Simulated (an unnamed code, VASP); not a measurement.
# HfO2 in two plane-wave programs

Wanted: the spread between two codes on one cell, functional and k mesh. The cell is a member of a volume series, scaled by 0.98 from a relaxed one, so a pressure remains.

Calculated with the unnamed code; plane waves, with VASP 6.6.1 beside it; zone-centre phonons at LDA.

**1. The structure**

It takes space group P4_2/nmc (No. 137, tetragonal). The conventional cell has a = 3.506 Å, b = 3.506 Å, c = 5.025 Å, α = 90.00°, β = 90.00°, γ = 90.00°. Nearest to Hf lie 8 O at 2.05 to 2.28 Å. Nearest to O lie 4 Hf at 2.05 to 2.28 Å. Farther neighbours and most contacts between anions are not listed.

**2. The unnamed code: zone-centre phonons, LDA**

The unnamed code runs on its default PAW (the set named soft_2) files.

Second derivatives magnify differences that forces hide, and they need a tight electronic threshold.

Contents of input.yaml:

```yaml
crystal:
  lattice:
    - [3.50572783, 0.0, 0.0]
    - [0.0, 3.50572783, 0.0]
    - [0.0, 0.0, 5.0253722733]
  atoms:
    - { symbol: Hf, position: [0.5, 0.5, 0.5] }
    - { symbol: Hf, position: [0.0, 0.0, 0.0] }
    - { symbol: O, position: [0.0, 0.5, 0.7106793959] }
    - { symbol: O, position: [0.5, 0.0, 0.7893206041] }
    - { symbol: O, position: [0.5, 0.0, 0.2893206041] }
    - { symbol: O, position: [0.0, 0.5, 0.2106793959] }
hamiltonian:
  xc: lda
  pseudopotentials: { kind: paw }
kpoints:
  mp_grid: { grid: [6, 6, 4] }
scf:
  occupations: { method: gaussian, width: 0.03 }
phonons:
  method: dfpt
  qpoints: [[0, 0, 0]]
```

On the command line:

```sh
$ dft run input.yaml --threads 4 --pin off --max-ram 9216MiB --backend cpu --events-out ev --progress --plain --runs-dir out
```

Numbers of over 12 decimals in the logs are rounded to 6 here.

Log:

```text
zone centre: on kpoints.mp_grid the ground state, and the responses unless they are solved on pairs of k-points, stand on 48 of the mesh's 144 k-points, reduced under 4 symmetry operations, with k and −k counted as one. Each operation leaves every solved displacement unchanged or reverses it
Engine: dft, aarch64-unknown-linux-gnu
Pseudopotentials: kind: paw
Pseudopotential: Hf, paw, valence charge 26, recommended cutoff 420 eV (normal), Hf.paw
Pseudopotential: O, paw, valence charge 6, recommended cutoff 420 eV (normal), O.paw
Functional definition: SPW92
  exchange = slater_x
  correlation = pw_c
Crystal: 6 atoms, lattice volume = 61.762 Å³
Basis set: ecut = 420 eV, 1213 PW (Γ), exchange–correlation on 48×48×72 points (8 copies of the dense FFT grid, shifted against one another)
Bands: 46, of which v1, the nominal top of the filled ones, is band 38 counted from 1 (37 counted from 0)
Symmetry: 16 space group operations
k-points: 48 of 144 (irreducible under 4 space group operations, time reversal used)
Non-local potential: Hf, projectors of the file, l = 0: 3, l = 1: 2, l = 2: 2, l = 3: 3
Non-local potential: O, projectors of the file, l = 0: 2, l = 1: 2, l = 2: 1
PAW form: soft (Blöchl's): semilocal exchange-correlation on the pseudo side does not see the compensation charge
PAW frozen core: Hf, regenerated for the run's functional, and the local potential with it (the file was generated under x = pbe(κ = 0.804, μ = 0.219515), c = pbe(β = 0.066725))
PAW frozen core: O, regenerated for the run's functional, and the local potential with it (the file was generated under x = pbe(κ = 0.804, μ = 0.219515), c = pbe(β = 0.066725))
PAW one-centre angular grid: Hf, 590 points (default); XC on 64 Gauss nodes
PAW one-centre angular grid: O, 110 points (default); XC on 64 Gauss nodes
Initial density: superposition of atomic densities (neutral atoms: chi_scale 0, normalization atom), corrected by the library's trained network
Initial wavefunctions: pseudopotential atomic-orbital guess
Functional: x = slater, c = lda
SCF iter   1: F=—  HF=-33186.109652 eV  |F-HF|=—  |Δ(HF+E_count)|=         —  Δρ=2.04e-2  dr2=2.15e-1  ethr=1.77e-3  ⟨swp⟩=6.0  Hψ=7107  notcnv=0  defer=4
preconditioner: auto → Resta (q_TF=auto, 2.824 Å⁻¹)  ε∞=5.8  [insulator: Δε(μ)=4.184 eV  Ē_g=18.389 eV  σ=0.030 eV  W_gap=1.00  n_scr=20 (ndim 8)  ℏωp=40.1 eV  f_vac=0.050  D(μ)=0.00/eV (n_scr^D=0)  ε∞_Penn≈5.8]
SCF iter   2: F=—  HF=-33186.054568 eV  |F-HF|=—  |Δ(HF+E_count)|=   5.51e-2  Δρ=5.00e-3  dr2=4.73e-3  ethr=2.83e-4  ⟨swp⟩=2.0  Hψ=3672  notcnv=0  defer=190
SCF iter   3: F=—  HF=-33186.053387 eV  |F-HF|=—  |Δ(HF+E_count)|=   1.18e-3  Δρ=2.57e-3  dr2=1.69e-3  ethr=6.22e-6  ⟨swp⟩=2.6  Hψ=3902  notcnv=0  defer=190
SCF iter   4: F=—  HF=-33186.053112 eV  |F-HF|=—  |Δ(HF+E_count)|=   2.75e-4  Δρ=6.97e-4  dr2=1.61e-4  ethr=2.22e-6  ⟨swp⟩=2.0  Hψ=3243  notcnv=0  defer=190
SCF iter   5: F=—  HF=-33186.052935 eV  |F-HF|=—  |Δ(HF+E_count)|=   1.77e-4  Δρ=1.56e-4  dr2=5.89e-6  ethr=2.11e-7  ⟨swp⟩=2.5  Hψ=4005  notcnv=0  defer=190
SCF iter   6: F=—  HF=-33186.052943 eV  |F-HF|=—  |Δ(HF+E_count)|=   7.85e-6  Δρ=1.96e-5  dr2=1.85e-7  ethr=7.75e-9  ⟨swp⟩=2.0  Hψ=3491  notcnv=0  defer=190
SCF iter   7: F=—  HF=-33186.052943 eV  |F-HF|=—  |Δ(HF+E_count)|=   8.55e-8  Δρ=5.42e-6  dr2=1.51e-8  ethr=2.44e-10  ⟨swp⟩=2.0  Hψ=3844  notcnv=0  defer=190
SCF iter   8: F=—  HF=-33186.052943 eV  |F-HF|=—  |Δ(HF+E_count)|=  4.37e-10  Δρ=1.38e-6  dr2=1.31e-9  ethr=1.99e-11  ⟨swp⟩=2.9  Hψ=3832  notcnv=0  defer=190
SCF iter   9: F=—  HF=-33186.052943 eV  |F-HF|=—  |Δ(HF+E_count)|=  2.33e-10  Δρ=3.47e-7  dr2=8.52e-11  ethr=1.73e-12  ⟨swp⟩=2.0  Hψ=3324  notcnv=0  defer=190
SCF iter  10: F=-33186.052943 eV  HF=-33186.052943 eV  |F-HF|=7.28e-12  |Δ(HF+E_count)|=  3.64e-11  Δρ=7.55e-8  dr2=2.97e-12  ethr=1.00e-12  ⟨swp⟩=10.8  Hψ=12162  notcnv=0
SCF 1 converged in 10 iterations: F = -33186.052943 eV  dr2 = 2.97e-12
  greatest PAW one-centre occupation: 0.999 electrons in one spin orbital (limit 2), on the Hf atom at site 1 (counted from 0), in its partial waves of l = 3
DFPT response loops at Γ: preconditioner auto → none (the input reference at scf.mixing.eps_inf says where Resta's filter doesn't serve); β = 0.50; Broyden in place of MSR1
SCF converged after 10 iterations
Free energy (F): -33186.052943 eV
Harris-Foulkes:  -33186.052943 eV  (|F-HF|=7.28e-12)
Internal energy: -33186.052943 eV  (E = F + TS)
E sigma→0 (E₀):  -33186.052943 eV
Fermi energy:    18.403147 eV
--- Per-component energies (eV) ---
  E_band       = 170.002319
  E_kinetic    = 1552.010471
  E_local      = -11234.339449  (includes V_loc(G=0)·N_el)
  E_nonlocal   = -2261.343442
  E_hartree    = 5170.853307
  E_xc         = -888.469470
  E_vxc        = -910.608959  (∫ρ·V_xc dr)
  E_paw        = -13961.619977  (= ΣΔE_a)
  E_vpaw       = 2682.566816  (= ΣTr[D̂ρ^β])
  E_aug_tail   = 0.010233  (compensation charges beyond the density's cutoff)
  E_ewald      = -11568.456787
  E_core_change = 5.302171  (= ΣΔE_core)
  E_smearing   = -0.000000  (= −TS)
  E_closure    = -0.000000  (closes the sum)
  Σ components = -33186.052943   (vs F -33186.052943, Δ=0.00e0)
--- Band table (eV; the first three rows and the last of 48) ---
  k-point 0: bands = [... 34 lower, 15.7958, 15.9763, 15.9763, 15.9932, 20.6099, 20.6579, 21.6056, 22.3760, ... 4 higher]
  k-point 1: bands = [... 34 lower, 15.2551, 15.2551, 16.0160, 16.0160, 20.8662, 20.9611, 21.7443, 22.0677, ... 4 higher]
  k-point 2: bands = [... 34 lower, 15.6060, 15.6060, 16.0474, 16.0474, 21.4192, 21.4192, 21.6236, 21.6236, ... 4 higher]
  k-point 47: bands = [... 34 lower, 14.7540, 14.7540, 16.1962, 16.1962, 22.0882, 22.0882, 22.1131, 22.1131, ... 4 higher]
--- Phonons (Γ-DFPT): 5 representative perturbations + reference, on 48 of 144 k-points (Σ response iterations 19) ---
  k mesh reduced under 4 symmetry operations, with k and −k counted as one. Each operation leaves every solved displacement unchanged or reverses it
  ASR residual: 3.412e-5 → 0.000e0 eV/Å²; symmetrization residual: 4.271e-6 eV/Å²
  ASR residual per site (eV/Å²): 8.20e-6 8.20e-6 3.41e-5 3.41e-5 3.41e-5 3.41e-5
  Γ frequencies (cm⁻¹): 0.00 0.00 0.00 113.59 113.59 150.92 150.92 248.52 274.03 334.96 473.65 473.65 496.19 496.19 629.61 695.07 695.07 702.42
  non-analytic LO–TO correction: not included (Born effective charges unavailable; polar crystals: no LO–TO splitting at Γ)
--- Phonons (arbitrary-q DFPT): 1 explicit q-point ---
  q = [0, 0, 0] (of the zone-centre solve; hermiticity 3.04e-7, symmetrization 4.77e-14): -0.00 -0.00 0.00 113.59 113.59 150.92 150.92 248.52 274.03 334.96 473.65 473.65 496.19 496.19 629.61 695.07 695.07 702.42
  sum rule: each row above includes the acoustic sum rule's correction from the zone centre's row sums; it moved no ω² by more than (0.76 cm⁻¹)²
```

Wall time 24 s (4 threads of Arm Neoverse V1, shared host); peak memory 0.76 GiB; 89 s of CPU time.

The column dr2 measures how far the density is from self-consistency, as an energy; F and HF (Harris–Foulkes) agree once it is small.

(Part 1 of 2 ends here.)

[Lines on the potential files, build, host, timing and source positions are cut from VASP's logs without a mark.]

[Logs are printed without paths, hosts, clocks, repeated set-up lines and the standing remarks that a program may print on its own settings, such as how far it seeks lower states.]

[Hosts, paths, dates, database ids (printed as entryN), source tags and the programs' standing remarks are cut or masked in the printed files.]
